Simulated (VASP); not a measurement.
# LiAuF6 (R-3) in VASP: single point with PBEsol

Aim: the single point of LiAuF6 with PBEsol.

All numbers are computed with VASP 6.6.1; they aren't measurements. Logs are shortened: lines on timing, memory, paths and dates and some standing lists are left out, and cuts for length are marked.

## 1. Starting point

It takes space group R-3 (No. 148, trigonal). The conventional cell has a = 4.938 Å, b = 4.938 Å, c = 13.559 Å, α = 90.00°, β = 90.00°, γ = 120.00°. Li (site symmetry -3) has 6 F at 2.00 Å as nearest neighbours. Au (site symmetry -3) is surrounded by 6 F at 1.92 Å. Around F (site symmetry 1) lie 1 Au at 1.92 Å and 1 Li at 2.00 Å.

The cell comes from a database or a generator and needn't be the stable form of this composition.

## 2. Single point, PBEsol

Contents of INCAR:

```
SYSTEM = LiAuF6
ALGO = Fast
EDIFF = 1E-6
ENCUT = 520
GGA = PS
ISIF = 2
ISMEAR = 0
LASPH = .True.
LCHARG = .True.
LELF = .True.
LREAL = .False.
LVHAR = .True.
LWAVE = .False.
NBANDS = 38
NELM = 100
PREC = Accurate
SIGMA = 0.1
```

Contents of KPOINTS:

```
k-points
0
Gamma
  6 6 6
  0 0 0
```

Contents of POSCAR:

```
LiAuF6
1.0
    2.4689904051      1.4254722750      4.5196389735
   -2.4689904051      1.4254722750      4.5196389735
    0.0000000000     -2.8509445500      4.5196389735
Li Au F
1 1 6
Direct
    0.5000000000      0.5000000000      0.5000000000
    0.0000000000      0.0000000000      0.0000000000
    0.7584913600      0.3905083300      0.0976453700
    0.0976453700      0.7584913600      0.3905083300
    0.3905083300      0.0976453700      0.7584913600
    0.2415086400      0.6094916700      0.9023546300
    0.9023546300      0.2415086400      0.6094916700
    0.6094916700      0.9023546300      0.2415086400
```

Potentials or basis: VASP PAW PBE potentials, release 64 (Li_sv, Au, F).

Started as:

```
cat potpaw_PBE.64/Li_sv/POTCAR potpaw_PBE.64/Au/POTCAR potpaw_PBE.64/F/POTCAR > POTCAR
mpirun -np 1 vasp_std > vasp.out
```

OUTCAR:

```text
SYSTEM = LiAuF6
   EDIFF = 1E-6
   ENCUT = 520
   GGA = PS
   ISIF = 2
   ISMEAR = 0
   LASPH = .True.
   LREAL = .False.
   NELM = 100
   PREC = Accurate

 ion  position               nearest neighbor table
   1  0.500  0.500  0.500-   5 2.00   8 2.00   6 2.00   3 2.00   7 2.00   4 2.00
   2  0.000  0.000  0.000-   5 1.92   8 1.92   7 1.92   4 1.92   3 1.92   6 1.92
   3  0.758  0.391  0.098-   2 1.92   1 2.00
   4  0.098  0.758  0.391-   2 1.92   1 2.00
   5  0.391  0.098  0.758-   2 1.92   1 2.00
   6  0.242  0.609  0.902-   2 1.92   1 2.00
   7  0.902  0.242  0.609-   2 1.92   1 2.00
   8  0.609  0.902  0.242-   2 1.92   1 2.00

  LATTYP: Found a trigonal (rhomboedric) cell.
 ALAT       =     5.3436898561
 COS(alpha) =     0.5730408630

  Lattice vectors:

 A1 = (   2.4689904051,   1.4254722750,   4.5196389735)
 A2 = (  -2.4689904051,   1.4254722750,   4.5196389735)
 A3 = (   0.0000000000,  -2.8509445500,   4.5196389735)

Analysis of symmetry for initial positions (statically):
=====================================================================
 Subroutine PRICEL returns:
 Original cell was already a primitive cell.

 Routine SETGRP: Setting up the symmetry group for a
 trigonal (rhombohedral) supercell.

 Subroutine GETGRP returns: Found  6 space group operations
 (whereof  6 operations were pure point group operations)
 out of a pool of 12 trial point group operations.

The static configuration has the point symmetry S_6 .

Analysis of symmetry for dynamics (positions and initial velocities):
=====================================================================
 Subroutine PRICEL returns:
 Original cell was already a primitive cell.

 Routine SETGRP: Setting up the symmetry group for a
 trigonal (rhombohedral) supercell.

 Subroutine GETGRP returns: Found  6 space group operations
 (whereof  6 operations were pure point group operations)
 out of a pool of 12 trial point group operations.

The dynamic configuration has the point symmetry S_6 .

 Subroutine INISYM returns: Found  6 space group operations
 (whereof  6 operations are pure point group operations),
 and found     1 'primitive' translations

----------------------------------------------------------------------------------------

                                     Primitive cell

  volume of cell :      95.4406

  direct lattice vectors                    reciprocal lattice vectors
[... 105 lines left out ...]
   ISIF   =      2    stress and relaxation
   ISYM   =      2    0-nonsym 1-usesym 2-fastsym
   POTIM  = 0.5000    time-step for ionic-motion
   TEBEG  =    0.0;   TEEND  =   0.0 temperature during run
   PSTRESS=    0.0 pullay stress
   NELECT =      56.0000    total number of electrons
   NUPDOWN=      -1.0000    fix difference up-down
   EMIN   =  10.00;   EMAX   =-10.00  energy-range for DOS
   EFERMI =   0.00;   METHOD = LEGACY
   ISMEAR =     0;   SIGMA  =   0.10  broadening in eV -4-tet -1-fermi 0-gaus
   EFERMI_NEDOS =   21; number of points for ismear=-14 and -15
   IALGO  =     68    algorithm
   IMIX   =      4    mixing-type and parameters
     AMIX     =   0.40;   BMIX     =  1.00
     AMIX_MAG =   1.60;   BMIX_MAG =  1.00
  volume/ion in A,a.u.               =      11.93        80.51
  Fermi-wavevector in a.u.,A,eV,Ry     =   1.370544  2.589953 25.557075  1.878392
  Thomas-Fermi vector in A             =   2.496321
   LORBIT       =      0    0 simple, 1 ext, 2 COOP (PROOUT), +10 PAW based schemes
   GGA     = PS    functional components
   LHFCALC =     F    Hartree Fock is set to
   AEXX    =    0.0000 exact exchange contribution
   IVDW    =     0    specifies the selected vdW correction
   LEPSILON=     F    determine dielectric tensor
   LRPA    =     F    only Hartree local field effects (RPA)
 non-spin polarized calculation
 RMM-DIIS sequential band-by-band and
 Gauss-broadening in eV      SIGMA  =   0.10
  energy-cutoff  :      520.00
  volume of cell :       95.44
 maximum number of plane-waves:      2585
   NGX = 19   NGY = 19   NGZ = 19

 number of electron      55.9999993 magnetization

 Free energy of the ion-electron system (eV)
  ---------------------------------------------------
  ext. energy  EPLUGINS =         0.00000000
  ---------------------------------------------------
  free energy    TOTEN  =       -29.37540631 eV

  energy without entropy =      -29.37540631  energy(sigma->0) =      -29.37540631

 E-fermi :  -0.8107     XC(G=0):  -9.7640

 val. band max:       -1.2731694954   @ k =   0.5000   0.5000  -0.0000
 cond. band min:       0.7133568309   @ k =   0.5000  -0.0000  -0.0000
 fundamental gap:      1.9865263263
 Fermi energy:        -0.8106570563

 k-point     1 :       0.0000    0.0000    0.0000
  band No.  band energies     occupation
      1     -42.1164      2.00000
      2     -22.9627      2.00000
      3     -22.3152      2.00000
      4     -22.3152      2.00000
      5     -22.0621      2.00000
      6     -21.9853      2.00000
[... 973 lines left out ...]
     37      14.5542      0.00000
     38      14.8034      0.00000

 [... further k-points ...]

------------------------ aborting loop because EDIFF is reached ----------------------------------------

  FORCE on cell =-STRESS in cart. coord.  units (eV):
  Direction    XX          YY          ZZ          XY          YZ          ZX
  --------------------------------------------------------------------------------------
  -------------------------------------------------------------------------------------
  Total        0.3987339      0.3987339      0.3745330     -0.0000080     -0.0000000      0.0000000
  in kB        6.6936128      6.6936128      6.2873484     -0.0001345     -0.0000000      0.0000000
  external PRESSURE =       6.5581913 kB  Pullay stress =       0.0000000 kB

 VOLUME and BASIS-vectors are now :
 -----------------------------------------------------------------------------
  energy-cutoff  :      520.00
  volume of cell :       95.44
      direct lattice vectors                 reciprocal lattice vectors
     2.468990405  1.425472275  4.519638974     0.202511925  0.116920314  0.073752204
    -2.468990405  1.425472275  4.519638974    -0.202511925  0.116920314  0.073752204
     0.000000000 -2.850944550  4.519638974     0.000000000 -0.233840629  0.073752204

 POSITION                                       TOTAL-FORCE (eV/Angst)
 -----------------------------------------------------------------------------------
      0.00000      0.00000      6.77946         0.000000     -0.000000      0.000000
      0.00000      0.00000      0.00000         0.000000     -0.000000      0.000000
      0.90855      1.35949      5.63439         0.069704      0.041388     -0.056980
     -1.63162      0.10708      5.63439        -0.070695      0.039672     -0.056980
      0.72308     -1.46657      5.63439         0.000991     -0.081059     -0.056980
     -0.90855     -1.35949      7.92453        -0.069704     -0.041388      0.056980
      1.63162     -0.10708      7.92453         0.070695     -0.039672      0.056980
     -0.72308      1.46657      7.92453        -0.000991      0.081059      0.056980
 -----------------------------------------------------------------------------------
    total drift:                               -0.000000     -0.000000      0.000000

  FREE ENERGIE OF THE ION-ELECTRON SYSTEM (eV)
  ---------------------------------------------------
  free  energy   TOTEN  =       -29.3754063150 eV

  energy  without entropy=      -29.3754063150  energy(sigma->0) =      -29.37540631
```

It took 2.9 min on 1 thread of Intel Xeon Platinum 8488C (Sapphire Rapids), shared host; peak memory 0.31 GiB.

Results:

| Quantity | Value |
| --- | --- |
| Free energy | -29.3754 eV |
| Largest force | 0.099 eV/Å |
| Band gap on the k mesh | 1.99 eV, indirect (least direct gap 2.02 eV) |

Forces on the atoms (eV/Å):
```
Li   0.000  0.000  0.000
Au   0.000  0.000  0.000
F    0.070  0.041 -0.057
F   -0.071  0.040 -0.057
F    0.001 -0.081 -0.057
F   -0.070 -0.041  0.057
F    0.071 -0.040  0.057
F   -0.001  0.081  0.057
```

Caveat: the cutoff is under 1.25 times the usual one of these potentials, so pressure, stress and relaxed cells hold a basis-set (Pulay) error; the PAW data sets were made with another functional, which shifts forces and pressure a little; spin-orbit coupling is left out, which moves the levels of the heavy elements.
